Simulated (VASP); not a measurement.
# CdCu2GeSe4 (I-42m) in VASP: a series of runs

CdCu2GeSe4 is run at these levels: PBEsol; tasks: single point.

All numbers are computed with VASP 6.6.1; they aren't measurements. Logs are shortened: lines on timing, memory, paths and dates and some standing lists are left out, and cuts for length are marked.

**1. The cell of the first run**

Symmetry: I-42m, No. 121, tetragonal system. Conventional cell: a = 5.534 Å, b = 5.534 Å, c = 10.398 Å, α = 90.00°, β = 90.00°, γ = 90.00°. Within 3.3 Å of Cd (site symmetry -42m) lie 4 Se at 2.53 Å. Within 3.0 Å of Cu (site symmetry -4) lie 4 Se at 2.28 Å. Ge (site symmetry -42m) has 4 Se at 2.32 Å within 3.1 Å. Within 3.0 Å of Se (site symmetry m) lie 2 Cu at 2.28 Å and 1 Ge at 2.32 Å and 1 Cd at 2.53 Å.

**2. Single point, PBEsol (19.91 Å³/atom)**

The input, INCAR:

```
SYSTEM = CdCu2GeSe4
ALGO = Normal
EDIFF = 1E-6
ENCUT = 520
GGA = PS
ISIF = 2
ISMEAR = 0
LASPH = .True.
LCHARG = .True.
LELF = .True.
LREAL = .False.
LVHAR = .True.
LWAVE = .False.
NBANDS = 46
NELM = 60
PREC = Accurate
SIGMA = 0.1
```

The input, KPOINTS:

```
k-points
0
Gamma
  10 10 10
  0 0 0
```

The input, POSCAR:

```
CdCu2GeSe4
1.0
   -2.7672428880      2.7672428880      5.1989530103
    2.7672428880     -2.7672428880      5.1989530103
    2.7672428880      2.7672428880     -5.1989530103
Cd Cu Ge Se
1 2 1 4
Direct
    0.0000000000      0.0000000000      0.0000000000
    0.2500000000      0.7500000000      0.5000000000
    0.7500000000      0.2500000000      0.5000000000
    0.5000000000      0.5000000000      0.0000000000
    0.4045362205      0.4045362205      0.5329494516
    0.5954637795      0.1284132310      0.0000000000
    0.8715867690      0.8715867690      0.4670505484
    0.1284132310      0.5954637795      0.0000000000
```

Potentials or basis: VASP PAW PBE potentials, release 64 (Cd, Cu, Ge_d, Se).

Started as:

```console
$ cat potpaw_PBE.64/Cd/POTCAR potpaw_PBE.64/Cu/POTCAR potpaw_PBE.64/Ge_d/POTCAR potpaw_PBE.64/Se/POTCAR > POTCAR
$ mpirun -np 1 vasp_std > vasp.out
```

OUTCAR:

```text
SYSTEM = CdCu2GeSe4
   EDIFF = 1E-6
   ENCUT = 520
   GGA = PS
   ISIF = 2
   ISMEAR = 0
   LASPH = .True.
   LREAL = .False.
   NELM = 60
   PREC = Accurate

 ion  position               nearest neighbor table
   1  0.000  0.000  0.000-   6 2.53   8 2.53   5 2.53   7 2.53
   2  0.250  0.750  0.500-   7 2.28   6 2.28   8 2.28   5 2.28
   3  0.750  0.250  0.500-   7 2.28   8 2.28   6 2.28   5 2.28
   4  0.500  0.500  0.000-   5 2.32   6 2.32   8 2.32   7 2.32
   5  0.405  0.405  0.533-   2 2.28   3 2.28   4 2.32   1 2.53
   6  0.595  0.128  0.000-   2 2.28   3 2.28   4 2.32   1 2.53
   7  0.872  0.872  0.467-   2 2.28   3 2.28   4 2.32   1 2.53
   8  0.128  0.595  0.000-   3 2.28   2 2.28   4 2.32   1 2.53

  LATTYP: Found a body centered tetragonal cell.
 ALAT       =     5.5344857760
 C/A-ratio  =     1.8787483502

  Lattice vectors:

 A1 = (  -2.7672428880,   2.7672428880,   5.1989530103)
 A2 = (   2.7672428880,  -2.7672428880,   5.1989530103)
 A3 = (   2.7672428880,   2.7672428880,  -5.1989530103)

Analysis of symmetry for initial positions (statically):
=====================================================================
 Subroutine PRICEL returns:
 Original cell was already a primitive cell.

 Routine SETGRP: Setting up the symmetry group for a
 body centered tetragonal supercell.

 Subroutine GETGRP returns: Found  8 space group operations
 (whereof  8 operations were pure point group operations)
 out of a pool of 16 trial point group operations.

The static configuration has the point symmetry D_2d.

Analysis of symmetry for dynamics (positions and initial velocities):
=====================================================================
 Subroutine PRICEL returns:
 Original cell was already a primitive cell.

 Routine SETGRP: Setting up the symmetry group for a
 body centered tetragonal supercell.

 Subroutine GETGRP returns: Found  8 space group operations
 (whereof  8 operations were pure point group operations)
 out of a pool of 16 trial point group operations.

The dynamic configuration has the point symmetry D_2d.

 Subroutine INISYM returns: Found  8 space group operations
 (whereof  8 operations are pure point group operations),
 and found     1 'primitive' translations

----------------------------------------------------------------------------------------

                                     Primitive cell

  volume of cell :     159.2467

  direct lattice vectors                    reciprocal lattice vectors
    -2.767242888  2.767242888  5.198953010     0.000000000  0.180685260  0.096173210
     2.767242888 -2.767242888  5.198953010     0.180685260  0.000000000  0.096173210
     2.767242888  2.767242888 -5.198953010     0.180685260  0.180685260  0.000000000

  length of vectors
     6.507255858  6.507255858  6.507255858     0.204686222  0.204686222  0.255527545

  position of ions in fractional coordinates (direct lattice)
     0.000000000  0.000000000  0.000000000
     0.250000000  0.750000000  0.500000000
     0.750000000  0.250000000  0.500000000
     0.500000000  0.500000000  0.000000000
     0.404536220  0.404536220  0.532949452
     0.595463780  0.128413231  0.000000000
     0.871586769  0.871586769  0.467050548
     0.128413231  0.595463780  0.000000000

  ion indices of the primitive-cell ions
   primitive index   ion index
                 1           1
                 2           2
                 3           3
                 4           4
                 5           5
                 6           6
                 7           7
                 8           8

----------------------------------------------------------------------------------------

 KPOINTS: k-points

Automatic generation of k-mesh.
 Grid dimensions read from file:
 generate k-points for:   10   10   10

 Generating k-lattice:

  Cartesian coordinates                     Fractional coordinates (reciprocal lattice)
     0.000000000  0.018068526  0.009617321     0.100000000 -0.000000000  0.000000000
     0.018068526  0.000000000  0.009617321    -0.000000000  0.100000000  0.000000000
     0.018068526  0.018068526  0.000000000     0.000000000  0.000000000  0.100000000

  Length of vectors
     0.020468622  0.020468622  0.025552754

  Shift w.r.t. Gamma in fractional coordinates (k-lattice)
     0.000000000  0.000000000  0.000000000

 Subroutine IBZKPT returns following result:
 ===========================================

 Found    102 irreducible k-points:

 Following reciprocal coordinates:
            Coordinates               Weight
  0.000000  0.000000  0.000000      1.000000
  0.100000  0.000000  0.000000      8.000000
  0.200000  0.000000  0.000000      8.000000
  0.300000 -0.000000  0.000000      8.000000
  0.400000 -0.000000  0.000000      8.000000
  0.500000 -0.000000  0.000000      4.000000
[... 16 lines left out ...]
  0.300000  0.300000  0.000000      8.000000
  0.400000  0.300000  0.000000     16.000000
 [... further k-points ...]
   k-points           NKPTS =    102   k-points in BZ     NKDIM =    102   number of bands    NBANDS=     46
   number of dos      NEDOS =    301   number of ions     NIONS =      8
   total plane-waves  NPLWV = 110592
   dimension x,y,z NGX =    48 NGY =   48 NGZ =   48
   dimension x,y,z NGXF=    96 NGYF=   96 NGZF=   96
   ions per type =               1   2   1   4
   NGX,Y,Z   is equivalent  to a cutoff of  12.26, 12.26, 12.26 a.u.
   NGXF,Y,Z  is equivalent  to a cutoff of  24.53, 24.53, 24.53 a.u.
 SYSTEM =  CdCu2GeSe4
   PREC   = accura    normal or accurate (medium, high low for compatibility)
   ISTART =      0    job   : 0-new  1-cont  2-samecut
   ICHARG =      2    charge: 1-file 2-atom 10-const
   ISPIN  =      1    spin polarized calculation?
   LNONCOLLINEAR =      F non collinear calculations
   LSORBIT =      F    spin-orbit coupling
   LASPH  =      T    aspherical Exc in radial PAW
   ENCUT  =  520.0 eV  38.22 Ry    6.18 a.u.  12.10 12.10 12.10*2*pi/ulx,y,z
   NELM   =     60;   NELMIN=  2; NELMDL= -5     # of ELM steps
   EDIFF  = 0.1E-05   stopping-criterion for ELM
   LREAL  =      F    real-space projection
   EDIFFG = 0.1E-04   stopping-criterion for IOM
   NSW    =      0    number of steps for IOM
   IBRION =     -1    ionic relax: 0-MD 1-quasi-New 2-CG
   NFREE  =      0    steps in history (QN), initial steepest desc. (CG)
   ISIF   =      2    stress and relaxation
   ISYM   =      2    0-nonsym 1-usesym 2-fastsym
   POTIM  = 0.5000    time-step for ionic-motion
   TEBEG  =    0.0;   TEEND  =   0.0 temperature during run
   PSTRESS=    0.0 pullay stress
   NELECT =      72.0000    total number of electrons
   NUPDOWN=      -1.0000    fix difference up-down
   EMIN   =  10.00;   EMAX   =-10.00  energy-range for DOS
   EFERMI =   0.00;   METHOD = LEGACY
   ISMEAR =     0;   SIGMA  =   0.10  broadening in eV -4-tet -1-fermi 0-gaus
   EFERMI_NEDOS =   21; number of points for ismear=-14 and -15
   IALGO  =     38    algorithm
   IMIX   =      4    mixing-type and parameters
     AMIX     =   0.40;   BMIX     =  1.00
     AMIX_MAG =   1.60;   BMIX_MAG =  1.00
  volume/ion in A,a.u.               =      19.91       134.33
  Fermi-wavevector in a.u.,A,eV,Ry     =   1.256499  2.374439 21.480742  1.578790
  Thomas-Fermi vector in A             =   2.390204
   LORBIT       =      0    0 simple, 1 ext, 2 COOP (PROOUT), +10 PAW based schemes
   GGA     = PS    functional components
   LHFCALC =     F    Hartree Fock is set to
   AEXX    =    0.0000 exact exchange contribution
   IVDW    =     0    specifies the selected vdW correction
   LEPSILON=     F    determine dielectric tensor
   LRPA    =     F    only Hartree local field effects (RPA)
 non-spin polarized calculation
 Gauss-broadening in eV      SIGMA  =   0.10
  energy-cutoff  :      520.00
  volume of cell :      159.25
 maximum number of plane-waves:      4328
   NGX = 25   NGY = 25   NGZ = 25

 number of electron      72.0000006 magnetization

 Free energy of the ion-electron system (eV)
  ---------------------------------------------------
  ext. energy  EPLUGINS =         0.00000000
  ---------------------------------------------------
  free energy    TOTEN  =       -31.96195235 eV

  energy without entropy =      -31.96184300  energy(sigma->0) =      -31.96189768

 E-fermi :   5.0011     XC(G=0): -10.3928

 val. band max:        4.9237877806   @ k =   0.0000   0.0000   0.0000
 cond. band min:       5.0532897276   @ k =   0.0000   0.0000   0.0000
 fundamental gap:      0.1295019471
 Fermi energy:         5.0010598777

 k-point     1 :       0.0000    0.0000    0.0000
  band No.  band energies     occupation
      1     -20.7807      2.00000
      2     -20.7807      2.00000
      3     -20.7657      2.00000
      4     -20.7379      2.00000
      5     -20.7280      2.00000
      6     -10.7511      2.00000
[... 38 lines left out ...]
     45       9.7705      0.00000
     46      12.1514      0.00000

 k-point     2 :       0.1000    0.0000    0.0000
  band No.  band energies     occupation
      1     -20.7807      2.00000
      2     -20.7807      2.00000
      3     -20.7657      2.00000
      4     -20.7379      2.00000
      5     -20.7280      2.00000
      6     -10.7176      2.00000
[... 38 lines left out ...]
     45       9.8007      0.00000
     46      11.4694      0.00000

 k-point     3 :       0.2000    0.0000    0.0000
  band No.  band energies     occupation
      1     -20.7807      2.00000
      2     -20.7807      2.00000
      3     -20.7658      2.00000
      4     -20.7379      2.00000
      5     -20.7280      2.00000
      6     -10.6210      2.00000
[... 38 lines left out ...]
     45      10.0667      0.00000
     46      11.0720      0.00000

 k-point     4 :       0.3000   -0.0000    0.0000
  band No.  band energies     occupation
      1     -20.7807      2.00000
      2     -20.7807      2.00000
      3     -20.7658      2.00000
      4     -20.7379      2.00000
      5     -20.7279      2.00000
      6     -10.4757      2.00000
[... 920 lines left out ...]
     45      10.2085      0.00000
     46      10.4988      0.00000

 k-point    23 :       0.3000    0.3000    0.0000
  band No.  band energies     occupation
      1     -20.7807      2.00000
      2     -20.7807      2.00000
      3     -20.7658      2.00000
      4     -20.7379      2.00000
      5     -20.7279      2.00000
      6     -10.1908      2.00000
[... 38 lines left out ...]
     45      10.6539      0.00000
     46      10.6884      0.00000

 k-point    24 :       0.4000    0.3000    0.0000
  band No.  band energies     occupation
      1     -20.7807      2.00000
      2     -20.7807      2.00000
      3     -20.7658      2.00000
      4     -20.7379      2.00000
      5     -20.7279      2.00000
      6     -10.1166      2.00000
[... 38 lines left out ...]
     45      10.3537      0.00000
     46      10.7128      0.00000

 [... further k-points ...]

------------------------ aborting loop because EDIFF is reached ----------------------------------------

  FORCE on cell =-STRESS in cart. coord.  units (eV):
  Direction    XX          YY          ZZ          XY          YZ          ZX
  --------------------------------------------------------------------------------------
  -------------------------------------------------------------------------------------
  Total       11.8460718     11.8460718     11.7911642      0.0000000      0.0000000      0.0000000
  in kB      119.1830510    119.1830510    118.6306270      0.0000000      0.0000000      0.0000000
  external PRESSURE =     118.9989097 kB  Pullay stress =       0.0000000 kB

 VOLUME and BASIS-vectors are now :
 -----------------------------------------------------------------------------
  energy-cutoff  :      520.00
  volume of cell :      159.25
      direct lattice vectors                 reciprocal lattice vectors
    -2.767242888  2.767242888  5.198953010     0.000000000  0.180685260  0.096173210
     2.767242888 -2.767242888  5.198953010     0.180685260  0.000000000  0.096173210
     2.767242888  2.767242888 -5.198953010     0.180685260  0.180685260  0.000000000

 POSITION                                       TOTAL-FORCE (eV/Angst)
 -----------------------------------------------------------------------------------
      0.00000      0.00000      0.00000        -0.000000      0.000000      0.000000
      2.76724      0.00000      2.59948        -0.000000      0.000000      0.000000
      0.00000      2.76724      2.59948        -0.000000      0.000000      0.000000
      0.00000      0.00000      5.19895        -0.000000      0.000000      0.000000
      1.47480      1.47480      1.43555         0.025826      0.025826      0.003256
     -1.29244      1.29244      3.76340         0.025826     -0.025826     -0.003256
      1.29244      1.29244      6.63450        -0.025826     -0.025826      0.003256
      1.29244     -1.29244      3.76340        -0.025826      0.025826     -0.003256
 -----------------------------------------------------------------------------------
    total drift:                               -0.000000     -0.000000     -0.000007

  FREE ENERGIE OF THE ION-ELECTRON SYSTEM (eV)
  ---------------------------------------------------
  free  energy   TOTEN  =       -31.9619523493 eV

  energy  without entropy=      -31.9618430045  energy(sigma->0) =      -31.96189768
```

Run time: 18 min. Hardware: 1 thread of Intel Xeon (Emerald Rapids), shared host; peak memory 0.85 GiB.

Results:

```
Free energy            : -31.9620 eV
Pressure               : 11.9 GPa
Largest force          : 0.037 eV/Å
Band gap on the k mesh : 0.13 eV
```

Forces in eV/Å, atoms in the order of the input:
```
Cd   0.000  0.000  0.000
Cu   0.000  0.000  0.000
Cu   0.000  0.000  0.000
Ge   0.000  0.000  0.000
Se   0.026  0.026  0.003
Se   0.026 -0.026 -0.003
Se  -0.026 -0.026  0.003
Se  -0.026  0.026 -0.003
```

Caveat: the cell stands under pressure; semilocal functionals underestimate gaps, and a narrow one can read as zero; the PAW data sets were made with another functional, which shifts forces and pressure a little.

(Continued in part 2 of 2.)

The gap in the log of VASP goes by the Fermi energy; the results here count the filled bands.